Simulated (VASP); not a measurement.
ThSb: equation of state with PBE

ThSb:

```
Th Sb
1.0
     0.00000    3.15900    3.15900
     3.15900    0.00000    3.15900
     3.15900    3.15900    0.00000
Th Sb
1 1
Direct
  0.00000 0.00000 0.00000
  0.50000 0.50000 0.50000
```

* Program: VASP 6.6.1
* Task: equation of state
* Functional: PBE
* Potentials or basis: VASP PAW PBE potentials, release 64 (Th, Sb)
* Cutoff: 520 eV
* k mesh: 7 × 7 × 7
* Occupations: fermi-dirac, width 0.05 eV
* Spin: no spin polarisation
* Further INCAR settings: ALGO = Normal; EDIFF = 1e-07; NBANDS = 16

```
Equilibrium volume                      : 32.33 Å³/atom
Bulk modulus                            : 80 GPa
Pressure derivative of the bulk modulus : 4.4
```

Energy against volume, from the lowest point:
```csv
volume (Å³/atom),energy (meV/atom)
30.264,36.77
30.894,17.00
31.525,5.00
32.155,0.00
32.786,1.29
33.416,8.25
```

All runs of the series together: 2.9 min on 1 thread of Intel(R) Xeon(R) Platinum 8488C (Sapphire Rapids), with other jobs on the host.

 PBE usually gives volumes a little too large and moduli too small.
